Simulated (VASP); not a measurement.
# TiAs (P6_3mc) in VASP: further runs, part 2 of 2

VASP 6.6.1.

## (3) Single point, PBEsol (strained and its atoms moved)

INCAR reads:

```
ALGO = Normal
EDIFF = 1E-6
ENCUT = 500
GGA = PS
GGA_COMPAT = False
ISIF = 2
ISMEAR = 0
LASPH = True
LCHARG = False
LREAL = False
LWAVE = False
NBANDS = 25
NELM = 120
PREC = Accurate
SIGMA = 0.1
```

KPOINTS reads:

```
k-points
0
Gamma
  12 12 6
```

POSCAR reads:

```
TiAs
1.0
    3.7758723773      0.0000000000      0.0000000000
   -1.8879361886      3.2700014002      0.0000000000
    0.0000000000      0.0000000000      6.5417024054
Ti As
2 2
Direct
    0.0000000000      0.0000000000      0.4900392901
    0.0000000000      0.0000000000     -0.0099607099
    0.6666666700      0.3333333300      0.7599607099
    0.3333333300      0.6666666700      0.2599607099
```

Potentials or basis: VASP PAW PBE potentials, release 64 (Ti_sv, As).

Launch:

```console
cat potpaw_PBE.64/Ti_sv/POTCAR potpaw_PBE.64/As/POTCAR > POTCAR
mpirun -np 1 vasp_std > vasp.out
```

OUTCAR:

```text
EDIFF = 1E-6
   ENCUT = 500
   GGA = PS
   ISIF = 2
   ISMEAR = 0
   LASPH = True
   LREAL = False
   NELM = 120
   PREC = Accurate

 ion  position               nearest neighbor table
   1  0.000  0.000  0.490-   4 2.65   4 2.65   4 2.65   3 2.81   3 2.81   3 2.81
   2  0.000  0.000  0.990-   3 2.65   3 2.65   3 2.65   4 2.81   4 2.81   4 2.81
   3  0.667  0.333  0.760-   2 2.65   2 2.65   2 2.65   1 2.81   1 2.81   1 2.81
   4  0.333  0.667  0.260-   1 2.65   1 2.65   1 2.65   2 2.81   2 2.81   2 2.81

  LATTYP: Found a hexagonal cell.
 ALAT       =     3.7758723773
 C/A-ratio  =     1.7325009300

  Lattice vectors:

 A1 = (   3.7758723773,   0.0000000000,   0.0000000000)
 A2 = (  -1.8879361886,   3.2700014002,   0.0000000000)
 A3 = (   0.0000000000,   0.0000000000,   6.5417024054)

Analysis of symmetry for initial positions (statically):
=====================================================================
 Subroutine PRICEL returns:
 Original cell was already a primitive cell.

 Routine SETGRP: Setting up the symmetry group for a
 hexagonal supercell.

 Subroutine GETGRP returns: Found 12 space group operations
 (whereof  6 operations were pure point group operations)
 out of a pool of 24 trial point group operations.

The static configuration has the point symmetry C_3v.
 The point group associated with its full space group is C_6v.

Analysis of symmetry for dynamics (positions and initial velocities):
=====================================================================
 Subroutine PRICEL returns:
 Original cell was already a primitive cell.

 Routine SETGRP: Setting up the symmetry group for a
 hexagonal supercell.

 Subroutine GETGRP returns: Found 12 space group operations
 (whereof  6 operations were pure point group operations)
 out of a pool of 24 trial point group operations.

The dynamic configuration has the point symmetry C_3v.
 The point group associated with its full space group is C_6v.

 Subroutine INISYM returns: Found 12 space group operations
 (whereof  6 operations are pure point group operations),
 and found     1 'primitive' translations

----------------------------------------------------------------------------------------

                                     Primitive cell

  volume of cell :      80.7711

  direct lattice vectors                    reciprocal lattice vectors
     3.775872377  0.000000000  0.000000000     0.264839460  0.152905133  0.000000000
    -1.887936189  3.270001400  0.000000000     0.000000000  0.305810267  0.000000000
     0.000000000  0.000000000  6.541702405     0.000000000  0.000000000  0.152865407

  length of vectors
     3.775872377  3.775872377  6.541702405     0.305810267  0.305810267  0.152865407

  position of ions in fractional coordinates (direct lattice)
     0.000000000  0.000000000  0.490039290
     0.000000000  0.000000000  0.990039290
     0.666666670  0.333333330  0.759960710
     0.333333330  0.666666670  0.259960710

  ion indices of the primitive-cell ions
   primitive index   ion index
                 1           1
                 2           2
                 3           3
                 4           4

----------------------------------------------------------------------------------------

 KPOINTS: k-points

Automatic generation of k-mesh.
 Grid dimensions read from file:
 generate k-points for:   12   12    6

 Generating k-lattice:

  Cartesian coordinates                     Fractional coordinates (reciprocal lattice)
     0.022069955  0.012742094  0.000000000     0.083333333  0.000000000  0.000000000
     0.000000000  0.025484189  0.000000000     0.000000000  0.083333333  0.000000000
     0.000000000  0.000000000  0.025477568     0.000000000  0.000000000  0.166666667

  Length of vectors
     0.025484189  0.025484189  0.025477568

  Shift w.r.t. Gamma in fractional coordinates (k-lattice)
     0.000000000  0.000000000  0.000000000

 Subroutine IBZKPT returns following result:
 ===========================================

 Found     76 irreducible k-points:

 Following reciprocal coordinates:
            Coordinates               Weight
  0.000000  0.000000  0.000000      1.000000
  0.083333  0.000000  0.000000      6.000000
  0.166667  0.000000  0.000000      6.000000
  0.250000  0.000000  0.000000      6.000000
  0.333333 -0.000000  0.000000      6.000000
  0.416667  0.000000  0.000000      6.000000
[... 16 lines left out ...]
  0.250000  0.000000  0.166667     12.000000
  0.333333 -0.000000  0.166667     12.000000
 [... further k-points ...]
   k-points           NKPTS =     76   k-points in BZ     NKDIM =     76   number of bands    NBANDS=     25
   number of dos      NEDOS =    301   number of ions     NIONS =      4
   total plane-waves  NPLWV =  37632
   dimension x,y,z NGX =    28 NGY =   28 NGZ =   48
   dimension x,y,z NGXF=    56 NGYF=   56 NGZF=   96
   ions per type =               2   2
   NGX,Y,Z   is equivalent  to a cutoff of  12.33, 12.33, 12.20 a.u.
   NGXF,Y,Z  is equivalent  to a cutoff of  24.66, 24.66, 24.40 a.u.
 SYSTEM =  unknown system
   PREC   = accura    normal or accurate (medium, high low for compatibility)
   ISTART =      0    job   : 0-new  1-cont  2-samecut
   ICHARG =      2    charge: 1-file 2-atom 10-const
   ISPIN  =      1    spin polarized calculation?
   LNONCOLLINEAR =      F non collinear calculations
   LSORBIT =      F    spin-orbit coupling
   LASPH  =      T    aspherical Exc in radial PAW
   ENCUT  =  500.0 eV  36.75 Ry    6.06 a.u.   6.88  6.88 11.93*2*pi/ulx,y,z
   NELM   =    120;   NELMIN=  2; NELMDL= -5     # of ELM steps
   EDIFF  = 0.1E-05   stopping-criterion for ELM
   LREAL  =      F    real-space projection
   EDIFFG = 0.1E-04   stopping-criterion for IOM
   NSW    =      0    number of steps for IOM
   IBRION =     -1    ionic relax: 0-MD 1-quasi-New 2-CG
   NFREE  =      0    steps in history (QN), initial steepest desc. (CG)
   ISIF   =      2    stress and relaxation
   ISYM   =      2    0-nonsym 1-usesym 2-fastsym
   POTIM  = 0.5000    time-step for ionic-motion
   TEBEG  =    0.0;   TEEND  =   0.0 temperature during run
   PSTRESS=    0.0 pullay stress
   NELECT =      34.0000    total number of electrons
   NUPDOWN=      -1.0000    fix difference up-down
   EMIN   =  10.00;   EMAX   =-10.00  energy-range for DOS
   EFERMI =   0.00;   METHOD = LEGACY
   ISMEAR =     0;   SIGMA  =   0.10  broadening in eV -4-tet -1-fermi 0-gaus
   EFERMI_NEDOS =   21; number of points for ismear=-14 and -15
   IALGO  =     38    algorithm
   IMIX   =      4    mixing-type and parameters
     AMIX     =   0.40;   BMIX     =  1.00
     AMIX_MAG =   1.60;   BMIX_MAG =  1.00
  volume/ion in A,a.u.               =      20.19       136.27
  Fermi-wavevector in a.u.,A,eV,Ry     =   1.226919  2.318540 20.481252  1.505330
  Thomas-Fermi vector in A             =   2.361902
   LORBIT       =      0    0 simple, 1 ext, 2 COOP (PROOUT), +10 PAW based schemes
   GGA     = PS    functional components
   LHFCALC =     F    Hartree Fock is set to
   AEXX    =    0.0000 exact exchange contribution
   IVDW    =     0    specifies the selected vdW correction
   LEPSILON=     F    determine dielectric tensor
   LRPA    =     F    only Hartree local field effects (RPA)
 non-spin polarized calculation
 Gauss-broadening in eV      SIGMA  =   0.10
  energy-cutoff  :      500.00
  volume of cell :       80.77
 maximum number of plane-waves:      2082
 NGX is ok and might be reduce to    28
   NGX = 13   NGY = 13   NGZ = 23

 number of electron      34.0000002 magnetization

 Free energy of the ion-electron system (eV)
  ---------------------------------------------------
  ext. energy  EPLUGINS =         0.00000000
  ---------------------------------------------------
  free energy    TOTEN  =       -29.99606531 eV

  energy without entropy =      -29.97427808  energy(sigma->0) =      -29.98517170

 E-fermi :   6.1614     XC(G=0): -10.6175

 val. band max:        6.1592107588   @ k =   0.2500   0.2500   0.5000
 cond. band min:       6.1662243314   @ k =   0.4167   0.0000   0.3333
 fundamental gap:      0.0070135727
 Fermi energy:         6.1614287647

 k-point     1 :       0.0000    0.0000    0.0000
  band No.  band energies     occupation
      1     -51.2172      2.00000
      2     -51.2075      2.00000
      3     -27.5965      2.00000
      4     -27.5965      2.00000
      5     -27.5845      2.00000
      6     -27.5845      2.00000
[... 17 lines left out ...]
     24       8.3505      0.00000
     25      10.4259      0.00000
[... 621 lines left out ...]
      3     -27.6272      2.00000
      4     -27.6137      2.00000
      5     -27.6033      2.00000
      6     -27.5920      2.00000
[... 17 lines left out ...]
     24       8.3373      0.00000
     25       9.4425      0.00000

 [... further k-points ...]
[... 5 lines left out ...]
  --------------------------------------------------------------------------------------
  -------------------------------------------------------------------------------------
  Total       -6.5512255     -6.5512255     -8.8350243     -0.0000000      0.0000000      0.0000000
  in kB     -129.9502448   -129.9502448   -175.2517247     -0.0000000      0.0000000      0.0000000
  external PRESSURE =    -145.0507381 kB  Pullay stress =       0.0000000 kB

 VOLUME and BASIS-vectors are now :
 -----------------------------------------------------------------------------
  energy-cutoff  :      500.00
  volume of cell :       80.77
      direct lattice vectors                 reciprocal lattice vectors
     3.775872377  0.000000000  0.000000000     0.264839460  0.152905133  0.000000000
    -1.887936189  3.270001400  0.000000000     0.000000000  0.305810267  0.000000000
     0.000000000  0.000000000  6.541702405     0.000000000  0.000000000  0.152865407

 POSITION                                       TOTAL-FORCE (eV/Angst)
 -----------------------------------------------------------------------------------
      0.00000      0.00000      3.20569        -0.000000      0.000000      0.442815
      0.00000      0.00000      6.47654        -0.000000      0.000000      0.442815
      1.88794      1.09000      4.97144         0.000000     -0.000000     -0.442815
     -0.00000      2.18000      1.70059        -0.000000      0.000000     -0.442815
 -----------------------------------------------------------------------------------
    total drift:                                0.000000      0.000000     -0.000449

  FREE ENERGIE OF THE ION-ELECTRON SYSTEM (eV)
  ---------------------------------------------------
  free  energy   TOTEN  =       -29.9960653122 eV

  energy  without entropy=      -29.9742780829  energy(sigma->0) =      -29.98517170
```

OSZICAR:

```text
N       E                     dE             d eps       ncg     rms          rms(c)
DAV:   1     0.339120512320E+03    0.33912E+03   -0.15641E+04  3800   0.139E+03
DAV:   2     0.293585585980E+01   -0.33618E+03   -0.32620E+03  3869   0.415E+02
DAV:   3    -0.325957954127E+02   -0.35532E+02   -0.34826E+02  6305   0.120E+02
DAV:   4    -0.351481025267E+02   -0.25523E+01   -0.25362E+01  5469   0.271E+01
DAV:   5    -0.352869543505E+02   -0.13885E+00   -0.13879E+00  5425   0.507E+00    0.145E+01
DAV:   6    -0.304920175322E+02    0.47949E+01   -0.33280E+01  5051   0.435E+01    0.585E+00
DAV:   7    -0.300715706053E+02    0.42045E+00   -0.57360E+00  4911   0.184E+01    0.267E+00
DAV:   8    -0.300640762707E+02    0.74943E-02   -0.10629E+00  4755   0.756E+00    0.188E+00
DAV:   9    -0.299954435224E+02    0.68633E-01   -0.35268E-01  4801   0.497E+00    0.259E-01
DAV:  10    -0.299962301106E+02   -0.78659E-03   -0.10259E-02  5604   0.661E-01    0.150E-01
DAV:  11    -0.299962969514E+02   -0.66841E-04   -0.50614E-03  5050   0.467E-01    0.110E-01
DAV:  12    -0.299960796949E+02    0.21726E-03   -0.15835E-03  4862   0.305E-01    0.236E-02
DAV:  13    -0.299960647326E+02    0.14962E-04   -0.84145E-05  4940   0.799E-02    0.378E-03
DAV:  14    -0.299960653122E+02   -0.57953E-06   -0.20047E-06  4053   0.118E-02
   1 F= -.29996065E+02 E0= -.29985172E+02  d E =-.217872E-01
```

stdout:

```text
POSCAR found type information on POSCAR TiAs
 POSCAR found :  2 types and       4 ions
 scaLAPACK will be used
 -----------------------------------------------------------------------------
|                                                                             |
|                                                                             |
|     You enforced a specific xc type in the INCAR file but a different       |
|     I HOPE YOU KNOW WHAT YOU ARE DOING!                                     |
|                                                                             |
 -----------------------------------------------------------------------------

 LDA part: xc-table for (Slater+PW92), standard interpolation
 POSCAR, INCAR and KPOINTS ok, starting setup
 FFT: planning ... GRIDC
 FFT: planning ... GRID_SOFT
 FFT: planning ... GRID
 WAVECAR not read
 entering main loop
```

Wall time 1.9 min (1 thread of Intel Xeon 6975P-C, shared host); peak memory 0.27 GiB.

What came out:

- Free energy: -29.9961 eV
- Pressure: -14.5 GPa
- Largest force: 0.443 eV/Å
- Band gap on the k mesh: zero (bands 17 and 18 overlap by 0.80 eV)

Forces on the atoms (eV/Å):
```
Ti   0.000  0.000  0.443
Ti   0.000  0.000  0.443
As   0.000  0.000 -0.443
As   0.000  0.000 -0.443
```

Caveat: the cell differs from its parent crystal (strained and its atoms moved); the PAW data sets were made with another functional, which shifts forces and pressure a little.
